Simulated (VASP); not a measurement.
# ZrTi (P4/mmm) in VASP: a series of runs, part 3 of 7

VASP 6.6.1.

**29. Equation of state, LDA, 19.72 Å³/atom**

Contents of INCAR:

```
  PREC = Accurate
  ENCUT = 200
  EDIFF = 1E-6
  ISMEAR = 0
  SIGMA = 0.2
  LREAL = False
  LASPH = True
  NELM = 100
  ALGO = Normal
  ISIF = 2
  LWAVE = False
  LCHARG = False
  ADDGRID = False
```

Contents of KPOINTS:

```
Automatic mesh
0
Gamma
  7 7 6
```

Contents of POSCAR:

```
ZrTi
1.0
    3.0804991639      0.0000000000      0.0000000000
    0.0000000000      3.0804991639      0.0000000000
    0.0000000000      0.0000000000      4.1553604341
Zr Ti
1 1
Direct
    0.5000000000      0.5000000000      0.5000000000
    0.0000000000      0.0000000000      0.0000000000
```

Started as:

```
> cat potpaw_LDA.64/Zr_sv/POTCAR potpaw_LDA.64/Ti/POTCAR > POTCAR
> mpirun -np 1 vasp_std > vasp.out
```

It took 4.6 s on 1 thread of AMD EPYC 7R13 (Zen 3), shared host; peak memory 0.08 GiB.

The run converged, but a check on its numbers failed (symmetry, net force, bounds or a known fault of this set-up), so they aren't taken as properties of the crystal.

Caveat: the cutoff lies under the usual one of these potentials, so the numbers hold a large basis-set error.

**30. Equation of state, LDA, 20.94 Å³/atom**

INCAR is that of step 29.

KPOINTS is that of step 29.

Contents of POSCAR:

```
ZrTi
1.0
    3.1427482416      0.0000000000      0.0000000000
    0.0000000000      3.1427482416      0.0000000000
    0.0000000000      0.0000000000      4.2393297329
Zr Ti
1 1
Direct
    0.5000000000      0.5000000000      0.5000000000
    0.0000000000      0.0000000000      0.0000000000
```

Potentials or basis: VASP PAW LDA potentials, release 64 (Zr_sv, Ti).

Started as:

```
> cat potpaw_LDA.64/Zr_sv/POTCAR potpaw_LDA.64/Ti/POTCAR > POTCAR
> mpirun -np 1 vasp_std > vasp.out
```

It took 4.7 s on 1 thread of AMD EPYC 7R13 (Zen 3), shared host; peak memory 0.08 GiB.

The run converged, but a check on its numbers failed (symmetry, net force, bounds or a known fault of this set-up), so they aren't taken as properties of the crystal.

Caveat: the cutoff lies under the usual one of these potentials, so the numbers hold a large basis-set error.

**31. Equation of state, LDA, 19.72 Å³/atom**

INCAR: that of step 30 with these lines changed.

```diff
@@ -1,3 +1,3 @@
   PREC = Accurate
-  ENCUT = 200
+  ENCUT = 500
   EDIFF = 1E-6
```

Contents of KPOINTS:

```
Automatic mesh
0
Gamma
  5 5 4
```

Contents of POSCAR:

```
ZrTi
1.0
    3.0804991639      0.0000000000      0.0000000000
    0.0000000000      3.0804991639      0.0000000000
    0.0000000000      0.0000000000      4.1553604341
Zr Ti
1 1
Direct
    0.5000000000      0.5000000000      0.5000000000
    0.0000000000      0.0000000000      0.0000000000
```

Started as:

```
> cat potpaw_LDA.64/Zr_sv/POTCAR potpaw_LDA.64/Ti/POTCAR > POTCAR
> mpirun -np 1 vasp_std > vasp.out
```

Run time: 7.6 s. Hardware: 1 thread of AMD EPYC 7R13 (Zen 3), shared host; peak memory 0.11 GiB.

These settings aren't checked as converged: the numbers below hold their error.

Results:

```
Free energy            : -17.7055 eV
Pressure               : -5.5 GPa
Band gap on the k mesh : none (metal or under the smearing width)
```

Caveat: the k mesh is coarse (spacing up to 0.41 Å⁻¹), so the values aren't converged.

**32. Equation of state, LDA, 20.94 Å³/atom**

INCAR is that of step 31.

KPOINTS is that of step 31.

Contents of POSCAR:

```
ZrTi
1.0
    3.1427482416      0.0000000000      0.0000000000
    0.0000000000      3.1427482416      0.0000000000
    0.0000000000      0.0000000000      4.2393297329
Zr Ti
1 1
Direct
    0.5000000000      0.5000000000      0.5000000000
    0.0000000000      0.0000000000      0.0000000000
```

Started as:

```
> cat potpaw_LDA.64/Zr_sv/POTCAR potpaw_LDA.64/Ti/POTCAR > POTCAR
> mpirun -np 1 vasp_std > vasp.out
```

It took 7.9 s on 1 thread of AMD EPYC 7R13 (Zen 3), shared host; peak memory 0.11 GiB.

The run converged, but some of its settings lie outside the range that counts as converged, so its numbers aren't taken as properties of the crystal.

Results:

```
Free energy            : -17.5819 eV
Pressure               : -10.5 GPa
Band gap on the k mesh : none (metal or under the smearing width)
```

Caveat: the k mesh is coarse (spacing up to 0.40 Å⁻¹), so the values aren't converged.

**33. Equation of state, LDA, 19.72 Å³/atom**

INCAR: that of step 32 with these lines changed.

```diff
@@ -1,3 +1,3 @@
   PREC = Accurate
-  ENCUT = 500
+  ENCUT = 250
   EDIFF = 1E-6
```

Contents of KPOINTS:

```
Automatic mesh
0
Gamma
  7 7 6
```

Contents of POSCAR:

```
ZrTi
1.0
    3.0804991639      0.0000000000      0.0000000000
    0.0000000000      3.0804991639      0.0000000000
    0.0000000000      0.0000000000      4.1553604341
Zr Ti
1 1
Direct
    0.5000000000      0.5000000000      0.5000000000
    0.0000000000      0.0000000000      0.0000000000
```

Potentials or basis: VASP PAW LDA potentials, release 64 (Zr_sv, Ti).

Started as:

```
> cat potpaw_LDA.64/Zr_sv/POTCAR potpaw_LDA.64/Ti/POTCAR > POTCAR
> mpirun -np 1 vasp_std > vasp.out
```

Wall time 5.5 s (1 thread of AMD EPYC 7R13 (Zen 3), shared host); peak memory 0.09 GiB.

These settings aren't checked as converged: the numbers below hold their error.

Results:

```
Free energy            : -17.6476 eV
Band gap on the k mesh : none (metal or under the smearing width)
```

Caveat: the cutoff is under 1.25 times the usual one of these potentials, so pressure, stress and relaxed cells hold a basis-set (Pulay) error.

**34. Equation of state, LDA, 20.94 Å³/atom**

INCAR is that of step 33.

KPOINTS is that of step 33.

Contents of POSCAR:

```
ZrTi
1.0
    3.1427482416      0.0000000000      0.0000000000
    0.0000000000      3.1427482416      0.0000000000
    0.0000000000      0.0000000000      4.2393297329
Zr Ti
1 1
Direct
    0.5000000000      0.5000000000      0.5000000000
    0.0000000000      0.0000000000      0.0000000000
```

Started as:

```
> cat potpaw_LDA.64/Zr_sv/POTCAR potpaw_LDA.64/Ti/POTCAR > POTCAR
> mpirun -np 1 vasp_std > vasp.out
```

Run time: 6.1 s. Hardware: 1 thread of AMD EPYC 7R13 (Zen 3), shared host; peak memory 0.09 GiB.

These settings aren't checked as converged: the numbers below hold their error.

What came out:

```yaml
Free_energy: -17.5328 eV
Band_gap_on_the_k_mesh: none (metal or under the smearing width)
```

Caveat: the cutoff is under 1.25 times the usual one of these potentials, so pressure, stress and relaxed cells hold a basis-set (Pulay) error.

**35. Equation of state, LDA, 19.72 Å³/atom**

INCAR: that of step 34 with these lines changed.

```diff
@@ -1,3 +1,3 @@
   PREC = Accurate
-  ENCUT = 250
+  ENCUT = 350
   EDIFF = 1E-6
```

Contents of KPOINTS:

```
Automatic mesh
0
Gamma
  6 6 5
```

Contents of POSCAR:

```
ZrTi
1.0
    3.0804991639      0.0000000000      0.0000000000
    0.0000000000      3.0804991639      0.0000000000
    0.0000000000      0.0000000000      4.1553604341
Zr Ti
1 1
Direct
    0.5000000000      0.5000000000      0.5000000000
    0.0000000000      0.0000000000      0.0000000000
```

Started as:

```
> cat potpaw_LDA.64/Zr_sv/POTCAR potpaw_LDA.64/Ti/POTCAR > POTCAR
> mpirun -np 1 vasp_std > vasp.out
```

It took 7.6 s on 1 thread of AMD EPYC 7R13 (Zen 3), shared host; peak memory 0.09 GiB.

These settings aren't checked as converged: the numbers below hold their error.

What came out:

```
Free energy            : -17.6557 eV
Pressure               : -5.8 GPa
Band gap on the k mesh : none (metal or under the smearing width)
```

**36. Equation of state, LDA, 20.94 Å³/atom**

INCAR is that of step 35.

KPOINTS is that of step 35.

Contents of POSCAR:

```
ZrTi
1.0
    3.1427482416      0.0000000000      0.0000000000
    0.0000000000      3.1427482416      0.0000000000
    0.0000000000      0.0000000000      4.2393297329
Zr Ti
1 1
Direct
    0.5000000000      0.5000000000      0.5000000000
    0.0000000000      0.0000000000      0.0000000000
```

Potentials or basis: VASP PAW LDA potentials, release 64 (Zr_sv, Ti).

Started as:

```
> cat potpaw_LDA.64/Zr_sv/POTCAR potpaw_LDA.64/Ti/POTCAR > POTCAR
> mpirun -np 1 vasp_std > vasp.out
```

Wall time 7.6 s (1 thread of AMD EPYC 7R13 (Zen 3), shared host); peak memory 0.09 GiB.

These settings aren't checked as converged: the numbers below hold their error.

What came out:

```yaml
Free_energy: -17.5348 eV
Pressure: -10.7 GPa
Band_gap_on_the_k_mesh: none (metal or under the smearing width)
```

**37. Equation of state, LDA, 19.72 Å³/atom**

INCAR: that of step 36 with these lines changed.

```diff
@@ -1,3 +1,3 @@
   PREC = Accurate
-  ENCUT = 350
+  ENCUT = 400
   EDIFF = 1E-6
```

KPOINTS is that of step 36.

Contents of POSCAR:

```
ZrTi
1.0
    3.0804991639      0.0000000000      0.0000000000
    0.0000000000      3.0804991639      0.0000000000
    0.0000000000      0.0000000000      4.1553604341
Zr Ti
1 1
Direct
    0.5000000000      0.5000000000      0.5000000000
    0.0000000000      0.0000000000      0.0000000000
```

Started as:

```
> cat potpaw_LDA.64/Zr_sv/POTCAR potpaw_LDA.64/Ti/POTCAR > POTCAR
> mpirun -np 1 vasp_std > vasp.out
```

Wall time 7.8 s (1 thread of AMD EPYC 7R13 (Zen 3), shared host); peak memory 0.1 GiB.

These settings aren't checked as converged: the numbers below hold their error.

Results:

- Free energy: -17.6601 eV
- Pressure: -5.6 GPa
- Band gap on the k mesh: none (metal or under the smearing width)

**38. Equation of state, LDA, 20.94 Å³/atom**

INCAR is that of step 37.

KPOINTS is that of step 37.

Contents of POSCAR:

```
ZrTi
1.0
    3.1427482416      0.0000000000      0.0000000000
    0.0000000000      3.1427482416      0.0000000000
    0.0000000000      0.0000000000      4.2393297329
Zr Ti
1 1
Direct
    0.5000000000      0.5000000000      0.5000000000
    0.0000000000      0.0000000000      0.0000000000
```

Started as:

```
> cat potpaw_LDA.64/Zr_sv/POTCAR potpaw_LDA.64/Ti/POTCAR > POTCAR
> mpirun -np 1 vasp_std > vasp.out
```

It took 12 s on 1 thread of AMD EPYC 7R13 (Zen 3), shared host; peak memory 0.1 GiB.

The run converged, but some of its settings lie outside the range that counts as converged, so its numbers aren't taken as properties of the crystal.

What came out:

| Item | Value |
| --- | --- |
| Free energy | -17.5389 eV |
| Pressure | -10.4 GPa |
| Band gap on the k mesh | none (metal or under the smearing width) |

**39. Equation of state, LDA, 19.72 Å³/atom**

INCAR: that of step 38 with these lines changed.

```diff
@@ -4,3 +4,3 @@
   ISMEAR = 0
-  SIGMA = 0.2
+  SIGMA = 0.4
   LREAL = False
```

KPOINTS is that of step 38.

Contents of POSCAR:

```
ZrTi
1.0
    3.0804991639      0.0000000000      0.0000000000
    0.0000000000      3.0804991639      0.0000000000
    0.0000000000      0.0000000000      4.1553604341
Zr Ti
1 1
Direct
    0.5000000000      0.5000000000      0.5000000000
    0.0000000000      0.0000000000      0.0000000000
```

Potentials or basis: VASP PAW LDA potentials, release 64 (Zr_sv, Ti).

Started as:

```
> cat potpaw_LDA.64/Zr_sv/POTCAR potpaw_LDA.64/Ti/POTCAR > POTCAR
> mpirun -np 1 vasp_std > vasp.out
```

Wall time 8 s (1 thread of AMD EPYC 7R13 (Zen 3), shared host); peak memory 0.1 GiB.

These settings aren't checked as converged: the numbers below hold their error.

What came out:

```yaml
Free_energy: -17.7621 eV
Pressure: -4.9 GPa
Band_gap_on_the_k_mesh: none (metal or under the smearing width)
```

**40. Equation of state, LDA, 20.94 Å³/atom**

INCAR is that of step 39.

KPOINTS is that of step 39.

Contents of POSCAR:

```
ZrTi
1.0
    3.1427482416      0.0000000000      0.0000000000
    0.0000000000      3.1427482416      0.0000000000
    0.0000000000      0.0000000000      4.2393297329
Zr Ti
1 1
Direct
    0.5000000000      0.5000000000      0.5000000000
    0.0000000000      0.0000000000      0.0000000000
```

Started as:

```
> cat potpaw_LDA.64/Zr_sv/POTCAR potpaw_LDA.64/Ti/POTCAR > POTCAR
> mpirun -np 1 vasp_std > vasp.out
```

Run time: 11 s. Hardware: 1 thread of AMD EPYC 7R13 (Zen 3), shared host; peak memory 0.11 GiB.

The run converged, but some of its settings lie outside the range that counts as converged, so its numbers aren't taken as properties of the crystal.

Results:

```yaml
Free_energy: -17.6503 eV
Pressure: -9.8 GPa
Band_gap_on_the_k_mesh: none (metal or under the smearing width)
```

**41. Equation of state, LDA, 19.72 Å³/atom**

INCAR: that of step 40 with these lines changed.

```diff
@@ -4,3 +4,3 @@
   ISMEAR = 0
-  SIGMA = 0.4
+  SIGMA = 0.1
   LREAL = False
```

KPOINTS is that of step 40.

Contents of POSCAR:

```
ZrTi
1.0
    3.0804991639      0.0000000000      0.0000000000
    0.0000000000      3.0804991639      0.0000000000
    0.0000000000      0.0000000000      4.1553604341
Zr Ti
1 1
Direct
    0.5000000000      0.5000000000      0.5000000000
    0.0000000000      0.0000000000      0.0000000000
```

Started as:

```
> cat potpaw_LDA.64/Zr_sv/POTCAR potpaw_LDA.64/Ti/POTCAR > POTCAR
> mpirun -np 1 vasp_std > vasp.out
```

Run time: 7.9 s. Hardware: 1 thread of AMD EPYC 7R13 (Zen 3), shared host; peak memory 0.1 GiB.

The run converged, but some of its settings lie outside the range that counts as converged, so its numbers aren't taken as properties of the crystal.

What came out:

```yaml
Free_energy: -17.6352 eV
Pressure: -5.7 GPa
Band_gap_on_the_k_mesh: none (metal or under the smearing width)
```

**42. Equation of state, LDA, 20.94 Å³/atom**

INCAR is that of step 41.

KPOINTS is that of step 41.

Contents of POSCAR:

```
ZrTi
1.0
    3.1427482416      0.0000000000      0.0000000000
    0.0000000000      3.1427482416      0.0000000000
    0.0000000000      0.0000000000      4.2393297329
Zr Ti
1 1
Direct
    0.5000000000      0.5000000000      0.5000000000
    0.0000000000      0.0000000000      0.0000000000
```

Potentials or basis: VASP PAW LDA potentials, release 64 (Zr_sv, Ti).

Started as:

```
> cat potpaw_LDA.64/Zr_sv/POTCAR potpaw_LDA.64/Ti/POTCAR > POTCAR
> mpirun -np 1 vasp_std > vasp.out
```

Run time: 12 s. Hardware: 1 thread of AMD EPYC 7R13 (Zen 3), shared host; peak memory 0.11 GiB.

The run converged, but some of its settings lie outside the range that counts as converged, so its numbers aren't taken as properties of the crystal.

What came out:

* Free energy: -17.5110 eV
* Pressure: -10.7 GPa
* Band gap on the k mesh: none (metal or under the smearing width)

**43. Equation of state, LDA, 19.72 Å³/atom**

INCAR: that of step 42 with these lines changed.

```diff
@@ -4,3 +4,3 @@
   ISMEAR = 0
-  SIGMA = 0.1
+  SIGMA = 0.05
   LREAL = False
```

KPOINTS is that of step 42.

Contents of POSCAR:

```
ZrTi
1.0
    3.0804991639      0.0000000000      0.0000000000
    0.0000000000      3.0804991639      0.0000000000
    0.0000000000      0.0000000000      4.1553604341
Zr Ti
1 1
Direct
    0.5000000000      0.5000000000      0.5000000000
    0.0000000000      0.0000000000      0.0000000000
```

Started as:

```
> cat potpaw_LDA.64/Zr_sv/POTCAR potpaw_LDA.64/Ti/POTCAR > POTCAR
> mpirun -np 1 vasp_std > vasp.out
```

Wall time 7.8 s (1 thread of AMD EPYC 7R13 (Zen 3), shared host); peak memory 0.1 GiB.

These settings aren't checked as converged: the numbers below hold their error.

Results:

* Free energy: -17.6291 eV
* Pressure: -5.8 GPa
* Band gap on the k mesh: none (metal or under the smearing width)

**44. Equation of state, LDA, 20.94 Å³/atom**

INCAR is that of step 43.

KPOINTS is that of step 43.

Contents of POSCAR:

```
ZrTi
1.0
    3.1427482416      0.0000000000      0.0000000000
    0.0000000000      3.1427482416      0.0000000000
    0.0000000000      0.0000000000      4.2393297329
Zr Ti
1 1
Direct
    0.5000000000      0.5000000000      0.5000000000
    0.0000000000      0.0000000000      0.0000000000
```

Started as:

```
> cat potpaw_LDA.64/Zr_sv/POTCAR potpaw_LDA.64/Ti/POTCAR > POTCAR
> mpirun -np 1 vasp_std > vasp.out
```

It took 11 s on 1 thread of AMD EPYC 7R13 (Zen 3), shared host; peak memory 0.11 GiB.

These settings aren't checked as converged: the numbers below hold their error.

Results:

```yaml
Free_energy: -17.5038 eV
Pressure: -10.7 GPa
Band_gap_on_the_k_mesh: none (metal or under the smearing width)
```

**45. Equation of state, LDA, 19.72 Å³/atom**

INCAR: that of step 44 with these lines changed.

```diff
@@ -4,3 +4,3 @@
   ISMEAR = 0
-  SIGMA = 0.05
+  SIGMA = 0.02
   LREAL = False
```

KPOINTS is that of step 44.

Contents of POSCAR:

```
ZrTi
1.0
    3.0804991639      0.0000000000      0.0000000000
    0.0000000000      3.0804991639      0.0000000000
    0.0000000000      0.0000000000      4.1553604341
Zr Ti
1 1
Direct
    0.5000000000      0.5000000000      0.5000000000
    0.0000000000      0.0000000000      0.0000000000
```

Potentials or basis: VASP PAW LDA potentials, release 64 (Zr_sv, Ti).

Started as:

```
> cat potpaw_LDA.64/Zr_sv/POTCAR potpaw_LDA.64/Ti/POTCAR > POTCAR
> mpirun -np 1 vasp_std > vasp.out
```

Run time: 7.6 s. Hardware: 1 thread of AMD EPYC 7R13 (Zen 3), shared host; peak memory 0.1 GiB.

These settings aren't checked as converged: the numbers below hold their error.

Results:

```
Free energy            : -17.6272 eV
Pressure               : -5.8 GPa
Band gap on the k mesh : none (metal or under the smearing width)
```

**46. Equation of state, LDA, 20.94 Å³/atom**

INCAR is that of step 45.

KPOINTS is that of step 45.

Contents of POSCAR:

```
ZrTi
1.0
    3.1427482416      0.0000000000      0.0000000000
    0.0000000000      3.1427482416      0.0000000000
    0.0000000000      0.0000000000      4.2393297329
Zr Ti
1 1
Direct
    0.5000000000      0.5000000000      0.5000000000
    0.0000000000      0.0000000000      0.0000000000
```

Started as:

```
> cat potpaw_LDA.64/Zr_sv/POTCAR potpaw_LDA.64/Ti/POTCAR > POTCAR
> mpirun -np 1 vasp_std > vasp.out
```

Wall time 12 s (1 thread of AMD EPYC 7R13 (Zen 3), shared host); peak memory 0.11 GiB.

The run converged, but some of its settings lie outside the range that counts as converged, so its numbers aren't taken as properties of the crystal.

What came out:

* Free energy: -17.5016 eV
* Pressure: -10.8 GPa
* Band gap on the k mesh: none (metal or under the smearing width)

**47. Equation of state, LDA, 19.72 Å³/atom**

INCAR: that of step 46 with these lines changed.

```diff
@@ -1,2 +1,2 @@
-  PREC = Accurate
+  PREC = Low
   ENCUT = 400
@@ -4,3 +4,3 @@
   ISMEAR = 0
-  SIGMA = 0.02
+  SIGMA = 0.2
   LREAL = False
```

KPOINTS is that of step 46.

Contents of POSCAR:

```
ZrTi
1.0
    3.0804991639      0.0000000000      0.0000000000
    0.0000000000      3.0804991639      0.0000000000
    0.0000000000      0.0000000000      4.1553604341
Zr Ti
1 1
Direct
    0.5000000000      0.5000000000      0.5000000000
    0.0000000000      0.0000000000      0.0000000000
```

Started as:

```
> cat potpaw_LDA.64/Zr_sv/POTCAR potpaw_LDA.64/Ti/POTCAR > POTCAR
> mpirun -np 1 vasp_std > vasp.out
```

It took 5.2 s on 1 thread of AMD EPYC 7R13 (Zen 3), shared host; peak memory 0.08 GiB.

These settings aren't checked as converged: the numbers below hold their error.

Results:

| Quantity | Value |
| --- | --- |
| Free energy | -17.6602 eV |
| Pressure | -5.5 GPa |
| Band gap on the k mesh | none (metal or under the smearing width) |

[end of part 3 of 7]
